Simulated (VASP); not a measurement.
# Ba2CoWO6 (Fm-3m) in VASP: single point with PBE

Aim: the single point of Ba2CoWO6 with PBE.

Program: VASP 6.6.1. These are calculated values, not measurements. Logs are shortened: lines on timing, memory, paths and dates and some standing lists are left out, and cuts for length are marked.

**1. The crystal as given**

It takes space group Fm-3m (No. 225, cubic). The conventional cell has a = 8.108 Å, b = 8.108 Å, c = 8.108 Å, α = 90.00°, β = 90.00°, γ = 90.00°. W (site symmetry m-3m) has 6 O at 1.93 Å as nearest neighbours. Ba (site symmetry -43m) has 12 O at 2.87 Å as nearest neighbours. Around Co (site symmetry m-3m) lie 6 O at 2.13 Å. Around O (site symmetry 4mm) lie 1 W at 1.93 Å and 1 Co at 2.13 Å.

**2. Single point, PBE, collinear spin, ferromagnetic start**

File INCAR:

```
SYSTEM = Ba2CoWO6
ALGO     = Normal         ! electronic algorithm
EDIFF    = 1E-7           ! SCF threshold, eV
ENCUT    = 520            ! plane-wave cutoff, eV
GGA      = PE             ! functional
ISIF     = 2              ! what is computed and relaxed
ISMEAR   = -1             ! smearing method
ISPIN    = 2              ! spin polarisation
LASPH    = .True.         ! aspherical terms in the spheres
LCHARG   = .True.         ! write CHGCAR
LELF     = .True.         ! ELF
LMAXMIX  = 4              ! l up to which the mixer works
LORBIT   = 11             ! projections on sites
LREAL    = .False.        ! projectors in reciprocal space
LVHAR    = .True.       
LWAVE    = .False.        ! write WAVECAR
MAGMOM   = 0 0 0 3.5 0 0 0 0 0 0 ! initial moments
NBANDS   = 54             ! bands
NELM     = 100            ! most SCF steps
PREC     = Accurate       ! precision mode
SIGMA    = 0.05           ! smearing width, eV
```

File KPOINTS:

```
k-points
0
Gamma
  6 6 6
  0 0 0
```

File POSCAR:

```
Ba2CoWO6
1.0
    0.0000000000      4.0539950000      4.0539950000
    4.0539950000      0.0000000000      4.0539950000
    4.0539950000      4.0539950000      0.0000000000
W Ba Co O
1 2 1 6
Direct
    0.5000000000      0.5000000000      0.5000000000
    0.7500000000      0.7500000000      0.7500000000
    0.2500000000      0.2500000000      0.2500000000
    0.0000000000      0.0000000000      0.0000000000
    0.7375000000      0.7375000000      0.2625000000
    0.2625000000      0.2625000000      0.7375000000
    0.7375000000      0.2625000000      0.7375000000
    0.2625000000      0.7375000000      0.7375000000
    0.2625000000      0.7375000000      0.2625000000
    0.7375000000      0.2625000000      0.2625000000
```

Potentials or basis: VASP PAW PBE potentials, release 64 (W_sv, Ba_sv, Co, O).

Command:

```bash
$ cat potpaw_PBE.64/W_sv/POTCAR potpaw_PBE.64/Ba_sv/POTCAR potpaw_PBE.64/Co/POTCAR potpaw_PBE.64/O/POTCAR > POTCAR
$ mpirun -np 1 vasp_std > vasp.out
```

OUTCAR:

```text
SYSTEM = Ba2CoWO6
   EDIFF = 1E-7
   ENCUT = 520
   GGA = PE
   ISIF = 2
   ISMEAR = -1
   ISPIN = 2
   LASPH = .True.
   LORBIT = 11
   LREAL = .False.
   NELM = 100
   PREC = Accurate

 ion  position               nearest neighbor table
   1  0.500  0.500  0.500-   5 1.93   6 1.93   7 1.93   8 1.93   9 1.93  10 1.93   3 3.51   3 3.51
                             3 3.51   2 3.51   2 3.51   2 3.51   3 3.51   2 3.51
   2  0.750  0.750  0.750-   6 2.87   8 2.87   9 2.87   6 2.87   7 2.87  10 2.87   5 2.87   9 2.87
                            10 2.87   5 2.87   7 2.87   8 2.87   1 3.51   1 3.51   1 3.51   4 3.51
   3  0.250  0.250  0.250-   6 2.87   9 2.87  10 2.87   6 2.87   7 2.87   8 2.87   5 2.87   8 2.87
                             9 2.87   5 2.87   7 2.87  10 2.87   4 3.51   4 3.51   1 3.51   4 3.51
   4  0.000  0.000  0.000-   5 2.13   6 2.13   7 2.13   8 2.13   9 2.13  10 2.13   2 3.51   2 3.51
                             2 3.51   3 3.51   3 3.51   3 3.51   3 3.51   2 3.51
   5  0.737  0.737  0.263-   1 1.93   4 2.13   3 2.87   2 2.87   3 2.87   2 2.87
   6  0.263  0.263  0.737-   1 1.93   4 2.13   3 2.87   3 2.87   2 2.87   2 2.87
   7  0.737  0.263  0.737-   1 1.93   4 2.13   3 2.87   2 2.87   3 2.87   2 2.87
   8  0.263  0.737  0.737-   1 1.93   4 2.13   3 2.87   2 2.87   3 2.87   2 2.87
   9  0.263  0.737  0.263-   1 1.93   4 2.13   3 2.87   3 2.87   2 2.87   2 2.87
  10  0.737  0.263  0.263-   1 1.93   4 2.13   3 2.87   3 2.87   2 2.87   2 2.87

  LATTYP: Found a face centered cubic cell.
 ALAT       =     8.1079900000

  Lattice vectors:

 A1 = (   0.0000000000,   4.0539950000,   4.0539950000)
 A2 = (   4.0539950000,   0.0000000000,   4.0539950000)
 A3 = (   4.0539950000,   4.0539950000,   0.0000000000)

Analysis of symmetry for initial positions (statically):
=====================================================================
 Subroutine PRICEL returns:
 Original cell was already a primitive cell.

 Routine SETGRP: Setting up the symmetry group for a
 face centered cubic supercell.

 Subroutine GETGRP returns: Found 48 space group operations
 (whereof 48 operations were pure point group operations)
 out of a pool of 48 trial point group operations.

The static configuration has the point symmetry O_h .

Analysis of symmetry for dynamics (positions and initial velocities):
=====================================================================
 Subroutine PRICEL returns:
 Original cell was already a primitive cell.

 Routine SETGRP: Setting up the symmetry group for a
 face centered cubic supercell.

 Subroutine GETGRP returns: Found 48 space group operations
 (whereof 48 operations were pure point group operations)
 out of a pool of 48 trial point group operations.

The dynamic configuration has the point symmetry O_h .

[... 173 lines left out ...]
 Fermi energy:         5.0488314879

 spin component 1

 k-point     1 :       0.0000    0.0000    0.0000
  band No.  band energies     occupation
      1     -70.7205      1.00000
      2     -34.9647      1.00000
      3     -34.9647      1.00000
      4     -34.9647      1.00000
      5     -21.4975      1.00000
      6     -21.2760      1.00000
[... 853 lines left out ...]
     50      11.7618      0.00000
     51      12.2557      0.00000
 Fermi energy:         5.0488314879

 spin component 2

 k-point     1 :       0.0000    0.0000    0.0000
  band No.  band energies     occupation
      1     -70.7294      1.00000
      2     -34.9773      1.00000
      3     -34.9773      1.00000
      4     -34.9773      1.00000
      5     -21.4987      1.00000
      6     -21.2784      1.00000
[... 853 lines left out ...]
     50      11.7649      0.00000
     51      12.3342      0.00000
 [bands above 51 left out]

------------------------ aborting loop because EDIFF is reached ----------------------------------------

  FORCE on cell =-STRESS in cart. coord.  units (eV):
  Direction    XX          YY          ZZ          XY          YZ          ZX
  --------------------------------------------------------------------------------------
  -------------------------------------------------------------------------------------
  Total        4.4768297      4.4768297      4.4768297     -0.0000000     -0.0000000      0.0000000
  in kB       53.8271679     53.8271679     53.8271679     -0.0000000     -0.0000000      0.0000000
  external PRESSURE =      53.8271679 kB  Pullay stress =       0.0000000 kB

 VOLUME and BASIS-vectors are now :
 -----------------------------------------------------------------------------
  energy-cutoff  :      520.00
  volume of cell :      133.25
      direct lattice vectors                 reciprocal lattice vectors
     0.000000000  4.053995000  4.053995000    -0.123335130  0.123335130  0.123335130
     4.053995000  0.000000000  4.053995000     0.123335130 -0.123335130  0.123335130
     4.053995000  4.053995000  0.000000000     0.123335130  0.123335130 -0.123335130

 POSITION                                       TOTAL-FORCE (eV/Angst)
 -----------------------------------------------------------------------------------
      4.05399      4.05399      4.05399         0.000000      0.000000     -0.000000
      6.08099      6.08099      6.08099         0.000000      0.000000      0.000000
      2.02700      2.02700      2.02700         0.000000      0.000000      0.000000
      0.00000      0.00000      0.00000         0.000000      0.000000      0.000000
      4.05399      4.05399      5.97964         0.000000      0.000000      0.766271
      4.05399      4.05399      2.12835         0.000000      0.000000     -0.766271
      4.05399      5.97964      4.05399         0.000000      0.766271      0.000000
      5.97964      4.05399      4.05399         0.766271      0.000000      0.000000
      4.05399      2.12835      4.05399         0.000000     -0.766271      0.000000
      2.12835      4.05399      4.05399        -0.766271      0.000000      0.000000
 -----------------------------------------------------------------------------------
    total drift:                                0.000000      0.000000     -0.000000

  FREE ENERGIE OF THE ION-ELECTRON SYSTEM (eV)
  ---------------------------------------------------
  free  energy   TOTEN  =       -76.2601126761 eV

  energy  without entropy=      -76.2132449990  energy(sigma->0) =      -76.23667884

 total charge

# of ion       s       p       d       tot
------------------------------------------
    1        2.404   6.561   3.046  12.011
    2        2.003   5.644   0.295   7.942
    3        2.003   5.644   0.295   7.942
    4        0.278   0.346   7.079   7.703
    5        1.563   3.474   0.000   5.037
    6        1.563   3.474   0.000   5.037
    7        1.563   3.474   0.000   5.037
    8        1.563   3.474   0.000   5.037
    9        1.563   3.474   0.000   5.037
   10        1.563   3.474   0.000   5.037
--------------------------------------------------
tot         16.067  39.038  10.716  65.821

 magnetization (x)

# of ion       s       p       d       tot
------------------------------------------
    1        0.008   0.014  -0.027  -0.004
    2       -0.000  -0.000  -0.004  -0.005
    3       -0.000  -0.000  -0.004  -0.005
    4        0.009   0.008   2.574   2.591
    5        0.006   0.060   0.000   0.066
    6        0.006   0.060   0.000   0.066
    7        0.006   0.060   0.000   0.066
    8        0.006   0.060   0.000   0.066
    9        0.006   0.060   0.000   0.066
   10        0.006   0.060   0.000   0.066
--------------------------------------------------
tot          0.055   0.383   2.539   2.976
```

OSZICAR:

```text
N       E                     dE             d eps       ncg     rms          rms(c)
DAV:   1     0.841253703826E+03    0.84125E+03   -0.39399E+04  3600   0.151E+03
DAV:   2    -0.154339001924E+01   -0.84280E+03   -0.77657E+03  3782   0.420E+02
DAV:   3    -0.892033123354E+02   -0.87660E+02   -0.85432E+02  4156   0.146E+02
DAV:   4    -0.928911202198E+02   -0.36878E+01   -0.36480E+01  4930   0.277E+01
DAV:   5    -0.930273326263E+02   -0.13621E+00   -0.13599E+00  4772   0.461E+00    0.544E+01
DAV:   6    -0.921477659408E+02    0.87957E+00   -0.17629E+02  4508   0.759E+01    0.619E+01
DAV:   7    -0.762551466837E+02    0.15893E+02   -0.51532E+01  4420   0.941E+01    0.189E+01
DAV:   8    -0.764264157168E+02   -0.17127E+00   -0.91367E+00  4498   0.160E+01    0.848E+00
DAV:   9    -0.762779657414E+02    0.14845E+00   -0.13510E+00  4484   0.599E+00    0.287E+00
DAV:  10    -0.762535662877E+02    0.24399E-01   -0.12110E-01  4750   0.294E+00    0.124E+00
DAV:  11    -0.762590939200E+02   -0.55276E-02   -0.19764E-02  4810   0.892E-01    0.488E-01
DAV:  12    -0.762598163788E+02   -0.72246E-03   -0.42331E-03  4828   0.515E-01    0.212E-01
DAV:  13    -0.762600333327E+02   -0.21695E-03   -0.88457E-04  4780   0.289E-01    0.777E-02
DAV:  14    -0.762600909757E+02   -0.57643E-04   -0.20501E-04  5112   0.881E-02    0.239E-02
DAV:  15    -0.762601065156E+02   -0.15540E-04   -0.18912E-05  4360   0.228E-02    0.134E-02
DAV:  16    -0.762601121802E+02   -0.56646E-05   -0.11060E-05  4606   0.233E-02    0.559E-03
DAV:  17    -0.762601127110E+02   -0.53086E-06   -0.16010E-06  4850   0.634E-03    0.267E-03
DAV:  18    -0.762601126761E+02    0.34925E-07   -0.18785E-07  3568   0.300E-03
   1 F= -.76260113E+02 E0= -.76236679E+02  d E =-.468677E-01  mag=     3.0000
```

Wall time 4.4 min (1 thread of Intel Xeon 6975P-C (Granite Rapids), shared host); peak memory 0.52 GiB.

What came out:

- Free energy: -76.2601 eV
- Pressure: 5.4 GPa
- Largest force: 0.766 eV/Å
- Band gap on the k mesh: none (metal or under the smearing width)
- Net moment: 3.00 μB per cell
- Site moments: W -0.00; Ba -0.01; Co +2.59; O +0.07 μB
- Valence electrons inside the program's atomic spheres: W 12.01; Ba 7.94; Co 7.70; O 5.04

Forces on the atoms (eV/Å):
```
W    0.000  0.000  0.000
Ba   0.000  0.000  0.000
Ba   0.000  0.000  0.000
Co   0.000  0.000  0.000
O    0.000  0.000  0.766
O    0.000  0.000 -0.766
O    0.000  0.766  0.000
O    0.766  0.000  0.000
O    0.000 -0.766  0.000
O   -0.766  0.000  0.000
```

Caveat: a cell with one magnetic atom can't hold antiferromagnetic order, which such compounds often take; semilocal functionals often make such compounds metallic where correlation or magnetic order opens a gap, which also shifts bond lengths.
